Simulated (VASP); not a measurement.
# ZnPt3 (P4/mmm) in VASP: a series of runs, part 2 of 2

VASP 6.6.1. The steps go on from the part before.

**5. Single point, PBEsol (13.77 Å³/atom)**

This run uses another cell than the first one, of 13.77 Å³/atom.

INCAR reads:

```
PREC = Accurate ; ENCUT = 520
EDIFF = 1E-6 ; ISMEAR = 0
SIGMA = 0.15 ; LREAL = F
LASPH = T ; NELM = 80
ALGO = Fast ; ISIF = 2
LWAVE = F ; LCHARG = F
GGA = PS ; NBANDS = 29
```

KPOINTS reads:

```
regular mesh
0
Gamma
  12 12 12
```

POSCAR reads:

```
ZnPt3
1.0
    3.7373405284      0.0000000000      0.0000000000
    0.0000000000      3.7373405284      0.0000000000
    0.0000000000      0.0000000000      3.9425205235
Zn Pt
1 3
Direct
    0.0000000000      0.0000000000      0.0000000000
    0.0000000000      0.5000000000      0.5000000000
    0.5000000000      0.0000000000      0.5000000000
    0.5000000000      0.5000000000      0.0000000000
```

Potentials or basis: VASP PAW PBE potentials, release 64 (Zn, Pt).

Started as:

```console
$ cat potpaw_PBE.64/Zn/POTCAR potpaw_PBE.64/Pt/POTCAR > POTCAR
$ mpirun -np 1 vasp_std > vasp.out
```

OUTCAR:

```text
PREC = Accurate
   ENCUT = 520
   EDIFF = 1E-6
   ISMEAR = 0
   LREAL = F
   LASPH = T
   NELM = 80
   ISIF = 2
   GGA = PS

 ion  position               nearest neighbor table
   1  0.000  0.000  0.000-   4 2.64   4 2.64   4 2.64   4 2.64   3 2.72   2 2.72   3 2.72   2 2.72
                             3 2.72   2 2.72   3 2.72   2 2.72
   2  0.000  0.500  0.500-   3 2.64   3 2.64   3 2.64   3 2.64   4 2.72   1 2.72   1 2.72   1 2.72
                             4 2.72   4 2.72   4 2.72   1 2.72
   3  0.500  0.000  0.500-   2 2.64   2 2.64   2 2.64   2 2.64   4 2.72   1 2.72   4 2.72   4 2.72
                             1 2.72   4 2.72   1 2.72   1 2.72
   4  0.500  0.500  0.000-   1 2.64   1 2.64   1 2.64   1 2.64   3 2.72   2 2.72   3 2.72   3 2.72
                             3 2.72   2 2.72   2 2.72   2 2.72

  LATTYP: Found a simple tetragonal cell.
 ALAT       =     3.7373405284
 C/A-ratio  =     1.0549000000

  Lattice vectors:

 A1 = (   3.7373405284,   0.0000000000,   0.0000000000)
 A2 = (   0.0000000000,   3.7373405284,   0.0000000000)
 A3 = (   0.0000000000,   0.0000000000,   3.9425205235)

Analysis of symmetry for initial positions (statically):
[... 180 lines left out ...]

 val. band max:       10.2071422517   @ k =   0.0000   0.0000   0.1667
 cond. band min:      10.2089431138   @ k =   0.2500   0.0833   0.0833
 fundamental gap:      0.0018008622
 Fermi energy:        10.2081088584

 k-point     1 :       0.0000    0.0000    0.0000
  band No.  band energies     occupation
      1      -0.7236      2.00000
      2       2.2753      2.00000
      3       2.3183      2.00000
      4       2.3505      2.00000
      5       2.5868      2.00000
      6       2.6113      2.00000
[... 757 lines left out ...]
     28      20.5150      0.00000
     29      21.0885      0.00000

 [... further k-points ...]

------------------------ aborting loop because EDIFF is reached ----------------------------------------

  FORCE on cell =-STRESS in cart. coord.  units (eV):
  Direction    XX          YY          ZZ          XY          YZ          ZX
  --------------------------------------------------------------------------------------
  -------------------------------------------------------------------------------------
  Total        6.4841320      6.4841320      3.7045102      0.0000000      0.0000000      0.0000000
  in kB      188.6527430    188.6527430    107.7809673      0.0000000      0.0000000      0.0000000
  external PRESSURE =     161.6954844 kB  Pullay stress =       0.0000000 kB

 VOLUME and BASIS-vectors are now :
 -----------------------------------------------------------------------------
  energy-cutoff  :      520.00
  volume of cell :       55.07
      direct lattice vectors                 reciprocal lattice vectors
     3.737340528  0.000000000  0.000000000     0.267569945  0.000000000  0.000000000
     0.000000000  3.737340528  0.000000000     0.000000000  0.267569945  0.000000000
     0.000000000  0.000000000  3.942520523     0.000000000  0.000000000  0.253644843

 POSITION                                       TOTAL-FORCE (eV/Angst)
 -----------------------------------------------------------------------------------
      0.00000      0.00000      0.00000         0.000000      0.000000      0.000000
      0.00000      1.86867      1.97126         0.000000      0.000000      0.000000
      1.86867      0.00000      1.97126         0.000000      0.000000      0.000000
      1.86867      1.86867      0.00000         0.000000      0.000000      0.000000
 -----------------------------------------------------------------------------------
    total drift:                               -0.000000      0.000000      0.000000

  FREE ENERGIE OF THE ION-ELECTRON SYSTEM (eV)
  ---------------------------------------------------
  free  energy   TOTEN  =       -23.5797630037 eV

  energy  without entropy=      -23.5436375147  energy(sigma->0) =      -23.56170026
```

OSZICAR:

```text
N       E                     dE             d eps       ncg     rms          rms(c)
DAV:   1     0.325009532770E+03    0.32501E+03   -0.21106E+04 11456   0.179E+03
DAV:   2    -0.210854750323E+01   -0.32712E+03   -0.30971E+03 11805   0.397E+02
DAV:   3    -0.246341265955E+02   -0.22526E+02   -0.21877E+02 12561   0.101E+02
DAV:   4    -0.250291774738E+02   -0.39505E+00   -0.39446E+00 12781   0.134E+01
DAV:   5    -0.250350792705E+02   -0.59018E-02   -0.59015E-02 12483   0.168E+00    0.247E+01
RMM:   6    -0.237414997742E+02    0.12936E+01   -0.23651E+00 11537   0.107E+01    0.130E+01
RMM:   7    -0.236044554188E+02    0.13704E+00   -0.42505E-01 12299   0.389E+00    0.424E+00
RMM:   8    -0.235910551415E+02    0.13400E-01   -0.85298E-02 12096   0.199E+00    0.111E+00
RMM:   9    -0.235798716658E+02    0.11183E-01   -0.17311E-02 12353   0.834E-01    0.168E-01
RMM:  10    -0.235797994439E+02    0.72222E-04   -0.20892E-03 13241   0.293E-01    0.116E-01
RMM:  11    -0.235797698608E+02    0.29583E-04   -0.38210E-04 13761   0.137E-01    0.817E-02
RMM:  12    -0.235797720875E+02   -0.22267E-05   -0.19407E-04 12655   0.889E-02    0.308E-02
RMM:  13    -0.235797623990E+02    0.96885E-05   -0.55621E-05 12591   0.495E-02    0.121E-02
RMM:  14    -0.235797630699E+02   -0.67095E-06   -0.11210E-05 12076   0.197E-02    0.513E-03
RMM:  15    -0.235797630037E+02    0.66198E-07   -0.18602E-06  7409   0.874E-03
   1 F= -.23579763E+02 E0= -.23561700E+02  d E =-.361255E-01
```

stdout:

```text
POSCAR found type information on POSCAR ZnPt
 POSCAR found :  2 types and       4 ions
 scaLAPACK will be used
 -----------------------------------------------------------------------------
|                                                                             |
|                                                                             |
|     You enforced a specific xc type in the INCAR file but a different       |
|     I HOPE YOU KNOW WHAT YOU ARE DOING!                                     |
|                                                                             |
 -----------------------------------------------------------------------------

 LDA part: xc-table for (Slater+PW92), standard interpolation
 POSCAR, INCAR and KPOINTS ok, starting setup
 FFT: planning ... GRIDC
 FFT: planning ... GRID_SOFT
 FFT: planning ... GRID
 WAVECAR not read
 entering main loop
```

Run time: 3 min. Hardware: 1 thread of Intel Xeon Platinum 8488C (Sapphire Rapids), shared host; peak memory 0.37 GiB.

Results:

```yaml
Free_energy: -23.5798 eV
Pressure: 16.2 GPa
Band_gap_on_the_k_mesh: zero (bands 21 and 22 overlap by 1.33 eV)
```

Levels at points of the mesh, in eV from the Fermi level:
| k point | band 19 | band 20 | band 21 | band 22 | band 23 | band 24 |
| --- | --- | --- | --- | --- | --- | --- |
| (0.00, 0.00, 0.00) | 0.36 | 0.70 | 0.70 | 1.26 | 1.34 | 1.34 |
| (0.50, 0.00, 0.00) | -2.15 | -1.87 | -0.80 | 0.70 | 5.14 | 6.84 |
| (0.50, 0.50, 0.00) | -1.53 | -1.26 | -1.15 | 0.26 | 2.55 | 2.55 |
| (0.00, 0.00, 0.50) | -1.92 | -1.92 | -0.35 | 1.26 | 5.84 | 7.03 |
| (0.50, 0.00, 0.50) | -1.84 | -1.55 | -1.50 | -0.01 | 2.02 | 2.02 |
| (0.50, 0.50, 0.50) | -1.40 | -1.17 | -0.52 | 0.21 | 0.46 | 0.46 |

Caveat: the stress differs along the axes, from 11 to 19 GPa; the PAW data sets were made with another functional, which shifts forces and pressure a little; spin-orbit coupling is left out, which moves the levels of the heavy elements.

**6. The runs side by side**

| cell | further INCAR settings | gap on the mesh (eV) | pressure (GPa) |
| --- | --- | --- | --- |
| a = 3.874, b = 3.874, c = 3.979 Å, 4 atoms | ALGO = Fast; EDIFF = 1e-06; NBANDS = 29 | none | -5.9 |
| a = 3.771, b = 3.771, c = 3.873 Å, 4 atoms | ALGO = Fast; EDIFF = 1e-06; NBANDS = 29 | none | 15.8 |
| a = 3.839, b = 3.839, c = 3.737 Å, 4 atoms | ALGO = Fast; EDIFF = 1e-07; NBANDS = 29 | none | 15.8 |
| a = 3.737, b = 3.737, c = 3.943 Å, 4 atoms | ALGO = Fast; EDIFF = 1e-06; NBANDS = 29 | none | 16.2 |

Alike in all rows: task single point; level PBEsol; potentials or basis VASP PAW PBE potentials, release 64 (Zn, Pt); no spin polarisation; k mesh 12 × 12 × 12; cutoff (eV) 520; smearing gaussian 0.15 eV.

Caveats: the PAW data sets were made with another functional, which shifts forces and pressure a little; spin-orbit coupling is left out, which moves the levels of the heavy elements; the cell stands under pressure (at least some runs); the cell stands under tension (at least some runs); the stress differs along the axes, from 11 to 19 GPa (at least some runs).

Total energies depend on the potentials used, so only differences within one code and one set of settings carry meaning.
